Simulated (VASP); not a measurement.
# Li2Ga (Cmcm) in VASP: notebook

The runs below take Li2Ga through single point, with PBEsol.

Everything below comes from runs of VASP 6.6.1. Logs are shortened: lines on timing, memory, paths and dates and some standing lists are left out, and cuts for length are marked.

**1. The cell of the first run**

It takes space group Cmcm (No. 63, orthorhombic). Conventional cell: a = 4.459 Å, b = 9.374 Å, c = 4.292 Å, α = 90.00°, β = 90.00°, γ = 90.00°. Li (site symmetry m2m) has 7 Li at 2.66 to 3.24 Å and 7 Ga at 2.71 to 3.14 Å within 3.5 Å. Li (site symmetry m2m) has 5 Ga at 2.64 to 2.99 Å and 9 Li at 2.66 to 3.24 Å within 3.5 Å. Within 3.4 Å of Ga (site symmetry m2m) lie 2 Ga at 2.59 Å and 12 Li at 2.64 to 3.14 Å.

**2. Single point, PBEsol**

Contents of INCAR:

```
PREC = Accurate
ENCUT = 520
EDIFF = 1E-6
ISMEAR = 0
SIGMA = 0.1
LREAL = F
LASPH = T
NELM = 60
ALGO = Fast
ISIF = 2
LWAVE = F
LCHARG = T
GGA = PS
LELF = T
LVHAR = T
NBANDS = 28
```

Contents of KPOINTS:

```
regular mesh
0
Gamma
  10 10 8
```

Contents of POSCAR:

```
Li2Ga
1.0
    2.2294165328     -4.6871236168      0.0000000000
    2.2294165328      4.6871236168      0.0000000000
    0.0000000000      0.0000000000      4.2924570332
Li Ga
4 2
Direct
    0.5870065052      0.4129934948      0.7500000000
    0.4129934948      0.5870065052      0.2500000000
    0.2409321101      0.7590678899      0.7500000000
    0.7590678899      0.2409321101      0.2500000000
    0.9223497147      0.0776502853      0.7500000000
    0.0776502853      0.9223497147      0.2500000000
```

Potentials or basis: VASP PAW PBE potentials, release 64 (Li_sv, Ga_d).

Started as:

```console
cat potpaw_PBE.64/Li_sv/POTCAR potpaw_PBE.64/Ga_d/POTCAR > POTCAR
mpirun -np 1 vasp_std > vasp.out
```

OUTCAR:

```text
PREC = Accurate
   ENCUT = 520
   EDIFF = 1E-6
   ISMEAR = 0
   LREAL = F
   LASPH = T
   NELM = 60
   ISIF = 2
   GGA = PS

 ion  position               nearest neighbor table
   1  0.587  0.413  0.750-   5 2.71   5 2.71
   2  0.413  0.587  0.250-   6 2.71   6 2.71
   3  0.241  0.759  0.750-   6 2.64   6 2.64
   4  0.759  0.241  0.250-   5 2.64   5 2.64
   5  0.922  0.078  0.750-   6 2.59   6 2.59   4 2.64   4 2.64   1 2.71   1 2.71
   6  0.078  0.922  0.250-   5 2.59   5 2.59   3 2.64   3 2.64   2 2.71   2 2.71

  LATTYP: Found a base centered orthorhombic cell.
 ALAT       =     4.4588330656
 B/A-ratio  =     2.1023992367
 C/A-ratio  =     0.9626861939

  Lattice vectors:

 A1 = (   2.2294165328,  -4.6871236168,   0.0000000000)
 A2 = (   2.2294165328,   4.6871236168,   0.0000000000)
 A3 = (   0.0000000000,   0.0000000000,   4.2924570332)

Analysis of symmetry for initial positions (statically):
=====================================================================
 Subroutine PRICEL returns:
 Original cell was already a primitive cell.

 Routine SETGRP: Setting up the symmetry group for a
 base centered orthorhombic supercell.

 Subroutine GETGRP returns: Found  8 space group operations
 (whereof  4 operations were pure point group operations)
 out of a pool of  8 trial point group operations.

The static configuration has the point symmetry C_2h.
 The point group associated with its full space group is D_2h.

Analysis of symmetry for dynamics (positions and initial velocities):
=====================================================================
 Subroutine PRICEL returns:
 Original cell was already a primitive cell.

 Routine SETGRP: Setting up the symmetry group for a
 base centered orthorhombic supercell.

 Subroutine GETGRP returns: Found  8 space group operations
 (whereof  4 operations were pure point group operations)
 out of a pool of  8 trial point group operations.

The dynamic configuration has the point symmetry C_2h.
 The point group associated with its full space group is D_2h.

 Subroutine INISYM returns: Found  8 space group operations
 (whereof  4 operations are pure point group operations),
 and found     1 'primitive' translations

----------------------------------------------------------------------------------------

                                     Primitive cell

  volume of cell :      89.7085

  direct lattice vectors                    reciprocal lattice vectors
     2.229416533 -4.687123617  0.000000000     0.224273927 -0.106675232  0.000000000
     2.229416533  4.687123617  0.000000000     0.224273927  0.106675232  0.000000000
     0.000000000  0.000000000  4.292457033     0.000000000  0.000000000  0.232966805

  length of vectors
     5.190320402  5.190320402  4.292457033     0.248351363  0.248351363  0.232966805

  position of ions in fractional coordinates (direct lattice)
     0.587006505  0.412993495  0.750000000
     0.412993495  0.587006505  0.250000000
     0.240932110  0.759067890  0.750000000
     0.759067890  0.240932110  0.250000000
     0.922349715  0.077650285  0.750000000
     0.077650285  0.922349715  0.250000000

  ion indices of the primitive-cell ions
   primitive index   ion index
                 1           1
                 2           2
                 3           3
                 4           4
                 5           5
                 6           6

----------------------------------------------------------------------------------------

 KPOINTS: regular mesh

Automatic generation of k-mesh.
 Grid dimensions read from file:
 generate k-points for:   10   10    8

 Generating k-lattice:

  Cartesian coordinates                     Fractional coordinates (reciprocal lattice)
     0.022427393 -0.010667523  0.000000000     0.100000000 -0.000000000  0.000000000
     0.022427393  0.010667523  0.000000000    -0.000000000  0.100000000  0.000000000
     0.000000000  0.000000000  0.029120851     0.000000000  0.000000000  0.125000000

  Length of vectors
     0.024835136  0.024835136  0.029120851

  Shift w.r.t. Gamma in fractional coordinates (k-lattice)
     0.000000000  0.000000000  0.000000000

 Subroutine IBZKPT returns following result:
 ===========================================

 Found    155 irreducible k-points:

 Following reciprocal coordinates:
            Coordinates               Weight
  0.000000  0.000000  0.000000      1.000000
  0.100000  0.000000  0.000000      4.000000
  0.200000  0.000000  0.000000      4.000000
  0.300000  0.000000  0.000000      4.000000
  0.400000  0.000000  0.000000      4.000000
  0.500000  0.000000  0.000000      2.000000
[... 16 lines left out ...]
  0.300000  0.300000  0.000000      2.000000
  0.400000  0.300000  0.000000      4.000000
 [... further k-points ...]
   k-points           NKPTS =    155   k-points in BZ     NKDIM =    155   number of bands    NBANDS=     28
   number of dos      NEDOS =    301   number of ions     NIONS =      6
   total plane-waves  NPLWV =  51200
   dimension x,y,z NGX =    40 NGY =   40 NGZ =   32
   dimension x,y,z NGXF=    80 NGYF=   80 NGZF=   64
   ions per type =               4   2
   NGX,Y,Z   is equivalent  to a cutoff of  12.81, 12.81, 12.39 a.u.
   NGXF,Y,Z  is equivalent  to a cutoff of  25.62, 25.62, 24.79 a.u.
 SYSTEM =  unknown system
   PREC   = accura    normal or accurate (medium, high low for compatibility)
   ISTART =      0    job   : 0-new  1-cont  2-samecut
   ICHARG =      2    charge: 1-file 2-atom 10-const
   ISPIN  =      1    spin polarized calculation?
   LNONCOLLINEAR =      F non collinear calculations
   LSORBIT =      F    spin-orbit coupling
   LASPH  =      T    aspherical Exc in radial PAW
   ENCUT  =  520.0 eV  38.22 Ry    6.18 a.u.   9.65  9.65  7.98*2*pi/ulx,y,z
   NELM   =     60;   NELMIN=  2; NELMDL= -5     # of ELM steps
   EDIFF  = 0.1E-05   stopping-criterion for ELM
   LREAL  =      F    real-space projection
   EDIFFG = 0.1E-04   stopping-criterion for IOM
   NSW    =      0    number of steps for IOM
   IBRION =     -1    ionic relax: 0-MD 1-quasi-New 2-CG
   NFREE  =      0    steps in history (QN), initial steepest desc. (CG)
   ISIF   =      2    stress and relaxation
   ISYM   =      2    0-nonsym 1-usesym 2-fastsym
   POTIM  = 0.5000    time-step for ionic-motion
   TEBEG  =    0.0;   TEEND  =   0.0 temperature during run
   PSTRESS=    0.0 pullay stress
   NELECT =      38.0000    total number of electrons
   NUPDOWN=      -1.0000    fix difference up-down
   EMIN   =  10.00;   EMAX   =-10.00  energy-range for DOS
   EFERMI =   0.00;   METHOD = LEGACY
   ISMEAR =     0;   SIGMA  =   0.10  broadening in eV -4-tet -1-fermi 0-gaus
   EFERMI_NEDOS =   21; number of points for ismear=-14 and -15
   IALGO  =     68    algorithm
   IMIX   =      4    mixing-type and parameters
     AMIX     =   0.40;   BMIX     =  1.00
     AMIX_MAG =   1.60;   BMIX_MAG =  1.00
  volume/ion in A,a.u.               =      14.95       100.90
  Fermi-wavevector in a.u.,A,eV,Ry     =   1.229490  2.323398 20.567172  1.511645
  Thomas-Fermi vector in A             =   2.364375
   LORBIT       =      0    0 simple, 1 ext, 2 COOP (PROOUT), +10 PAW based schemes
   GGA     = PS    functional components
   LHFCALC =     F    Hartree Fock is set to
   AEXX    =    0.0000 exact exchange contribution
   IVDW    =     0    specifies the selected vdW correction
   LEPSILON=     F    determine dielectric tensor
   LRPA    =     F    only Hartree local field effects (RPA)
 non-spin polarized calculation
 RMM-DIIS sequential band-by-band and
 Gauss-broadening in eV      SIGMA  =   0.10
  energy-cutoff  :      520.00
  volume of cell :       89.71
 maximum number of plane-waves:      2440
   NGX = 19   NGY = 19   NGZ = 15

 number of electron      38.0000007 magnetization

 Free energy of the ion-electron system (eV)
  ---------------------------------------------------
  ext. energy  EPLUGINS =         0.00000000
  ---------------------------------------------------
  free energy    TOTEN  =       -16.41164185 eV

  energy without entropy =      -16.40251463  energy(sigma->0) =      -16.40707824

 E-fermi :   3.1931     XC(G=0):  -9.3909

 val. band max:        3.1845604935   @ k =  -0.2000   0.1000   0.3750
 cond. band min:       3.1947356592   @ k =   0.2000   0.2000   0.1250
 fundamental gap:      0.0101751657
 Fermi energy:         3.1931402122

 k-point     1 :       0.0000    0.0000    0.0000
  band No.  band energies     occupation
      1     -42.2460      2.00000
      2     -42.2173      2.00000
      3     -41.9929      2.00000
      4     -41.9839      2.00000
      5     -11.3158      2.00000
      6     -11.2534      2.00000
[... 20 lines left out ...]
     27      10.7114      0.00000
     28      11.1045      0.00000

 k-point     2 :       0.1000    0.0000    0.0000
  band No.  band energies     occupation
      1     -42.2457      2.00000
      2     -42.2174      2.00000
      3     -41.9928      2.00000
      4     -41.9842      2.00000
      5     -11.3155      2.00000
      6     -11.2527      2.00000
[... 20 lines left out ...]
     27      10.2195      0.00000
     28      10.7931      0.00000

 k-point     3 :       0.2000    0.0000    0.0000
  band No.  band energies     occupation
      1     -42.2451      2.00000
      2     -42.2175      2.00000
      3     -41.9923      2.00000
      4     -41.9851      2.00000
      5     -11.3149      2.00000
      6     -11.2509      2.00000
[... 20 lines left out ...]
     27       9.6455      0.00000
     28      10.7777      0.00000

 k-point     4 :       0.3000    0.0000    0.0000
  band No.  band energies     occupation
      1     -42.2443      2.00000
      2     -42.2177      2.00000
      3     -41.9916      2.00000
      4     -41.9863      2.00000
      5     -11.3141      2.00000
      6     -11.2486      2.00000
[... 578 lines left out ...]
     27       9.9844      0.00000
     28      11.4966      0.00000

 k-point    23 :       0.3000    0.3000    0.0000
  band No.  band energies     occupation
      1     -42.2428      2.00000
      2     -42.2185      2.00000
      3     -41.9906      2.00000
      4     -41.9877      2.00000
      5     -11.3126      2.00000
      6     -11.2465      2.00000
[... 20 lines left out ...]
     27      11.0302      0.00000
     28      11.9274      0.00000

 k-point    24 :       0.4000    0.3000    0.0000
  band No.  band energies     occupation
      1     -42.2427      2.00000
      2     -42.2192      2.00000
      3     -41.9917      2.00000
      4     -41.9862      2.00000
      5     -11.3121      2.00000
      6     -11.2481      2.00000
[... 20 lines left out ...]
     27      10.2799      0.00000
     28      12.2782      0.00000

 [... further k-points ...]
[... 5 lines left out ...]
  --------------------------------------------------------------------------------------
  -------------------------------------------------------------------------------------
  Total       -0.0314655     -0.0261968     -0.0298335      0.0000000      0.0000000      0.0000000
  in kB       -0.5619683     -0.4678698     -0.5328203      0.0000000      0.0000000      0.0000000
  external PRESSURE =      -0.5208861 kB  Pullay stress =       0.0000000 kB

 VOLUME and BASIS-vectors are now :
 -----------------------------------------------------------------------------
  energy-cutoff  :      520.00
  volume of cell :       89.71
      direct lattice vectors                 reciprocal lattice vectors
     2.229416533 -4.687123617  0.000000000     0.224273927 -0.106675232  0.000000000
     2.229416533  4.687123617  0.000000000     0.224273927  0.106675232  0.000000000
     0.000000000  0.000000000  4.292457033     0.000000000  0.000000000  0.232966805

 POSITION                                       TOTAL-FORCE (eV/Angst)
 -----------------------------------------------------------------------------------
      2.22942     -0.81562      3.21934         0.000000      0.001679     -0.000000
      2.22942      0.81562      1.07311         0.000000     -0.001679     -0.000000
      2.22942      2.42857      3.21934         0.000000     -0.000293     -0.000000
      2.22942     -2.42857      1.07311         0.000000      0.000293     -0.000000
      2.22942     -3.95921      3.21934         0.000000     -0.002610      0.000000
      2.22942      3.95921      1.07311         0.000000      0.002610     -0.000000
 -----------------------------------------------------------------------------------
    total drift:                                0.000000      0.000000      0.000000

  FREE ENERGIE OF THE ION-ELECTRON SYSTEM (eV)
  ---------------------------------------------------
  free  energy   TOTEN  =       -16.4116418490 eV

  energy  without entropy=      -16.4025146258  energy(sigma->0) =      -16.40707824
```

Run time: 6.4 min. Hardware: 1 thread of AMD EPYC 9R45 (Zen 5), shared host; peak memory 0.4 GiB.

Results:

```
Free energy            : -16.4116 eV
Band gap on the k mesh : zero (bands 19 and 20 overlap by 3.29 eV)
```

Forces in eV/Å, atoms in the order of the input:
```
Li   0.000  0.002  0.000
Li   0.000 -0.002  0.000
Li   0.000  0.000  0.000
Li   0.000  0.000  0.000
Ga   0.000 -0.003  0.000
Ga   0.000  0.003  0.000
```

Caveat: the cutoff is under 1.25 times the usual one of these potentials, so pressure, stress and relaxed cells hold a basis-set (Pulay) error; the PAW data sets were made with another functional, which shifts forces and pressure a little.

**3. Single point, PBEsol (15.40 Å³/atom)**

This run uses another cell than the first one, of 15.40 Å³/atom.

Contents of INCAR:

```
SYSTEM = Li2Ga
ALGO     = Fast           ! electronic algorithm
EDIFF    = 1E-7           ! SCF threshold, eV
ENCUT    = 520            ! plane-wave cutoff, eV
GGA      = PS             ! functional
ISIF     = 2              ! what is computed and relaxed
ISMEAR   = 0              ! smearing method
LASPH    = .TRUE.         ! aspherical terms in the spheres
LCHARG   = .TRUE.         ! write CHGCAR
LELF     = .TRUE.         ! ELF
LREAL    = .FALSE.        ! projectors in reciprocal space
LVHAR    = .TRUE.       
LWAVE    = .FALSE.        ! write WAVECAR
NBANDS   = 28             ! bands
NELM     = 80             ! most SCF steps
PREC     = Accurate       ! precision mode
SIGMA    = 0.1            ! smearing width, eV
```

Contents of KPOINTS:

```
k-points
0
G
  10 10 8
  0 0 0
```

Contents of POSCAR:

```
Li2Ga
1.0
    2.2533434311     -4.7418693923      0.0000000000
    2.2533434311      4.7418693923      0.0000000000
    0.0000000000      0.0000000000      4.3237824178
Li Ga
4 2
Direct
    0.5862415279      0.4137584721      0.7500000000
    0.4137584721      0.5862415279      0.2500000000
    0.2403499197      0.7596500803      0.7500000000
    0.7596500803      0.2403499197      0.2500000000
    0.9232221589      0.0767778411      0.7500000000
    0.0767778411      0.9232221589      0.2500000000
```

Potentials or basis: VASP PAW PBE potentials, release 64 (Li_sv, Ga_d).

Started as:

```console
cat potpaw_PBE.64/Li_sv/POTCAR potpaw_PBE.64/Ga_d/POTCAR > POTCAR
mpirun -np 1 vasp_std > vasp.out
```

It took 9.1 min on 1 thread of AMD EPYC 9R45 (Zen 5), shared host; peak memory 0.42 GiB.

It converged, with:

* Free energy: -16.4051 eV
* Largest force: 0.003 eV/Å
* Band gap on the k mesh: zero (bands 19 and 20 overlap by 3.17 eV)

Forces in eV/Å, atoms in the order of the input:
```
Li   0.000  0.001  0.000
Li   0.000 -0.001  0.000
Li   0.000 -0.002  0.000
Li   0.000  0.002  0.000
Ga   0.000  0.003  0.000
Ga   0.000 -0.003  0.000
```

Levels at points of the mesh, in eV from the Fermi level:
```csv
k point,band 16,band 17,band 18,band 19,band 20,band 21,band 22,band 23
"(0.00, 0.00, 0.00)",-2.94,-1.28,-0.93,-0.35,1.05,1.85,2.66,3.10
"(0.50, 0.00, 0.00)",-4.04,-2.55,-1.25,-0.04,1.64,2.29,2.44,4.02
"(0.50, 0.50, 0.00)",-5.00,-1.48,-0.29,1.51,1.51,1.80,2.69,4.65
"(0.00, 0.00, 0.50)",-6.44,-0.48,-0.48,1.37,1.37,1.57,1.57,3.33
"(0.50, 0.00, 0.50)",-5.84,-2.04,-2.04,-1.28,-1.28,2.14,2.14,6.39
"(0.50, 0.50, 0.50)",-6.09,-2.64,-2.64,0.58,0.58,3.08,3.08,7.02
```

Caveat: the cutoff is under 1.25 times the usual one of these potentials, so pressure, stress and relaxed cells hold a basis-set (Pulay) error; the PAW data sets were made with another functional, which shifts forces and pressure a little.

(Continued in part 2 of 2.)

The gap in the log of VASP goes by the Fermi energy; the results here count the filled bands.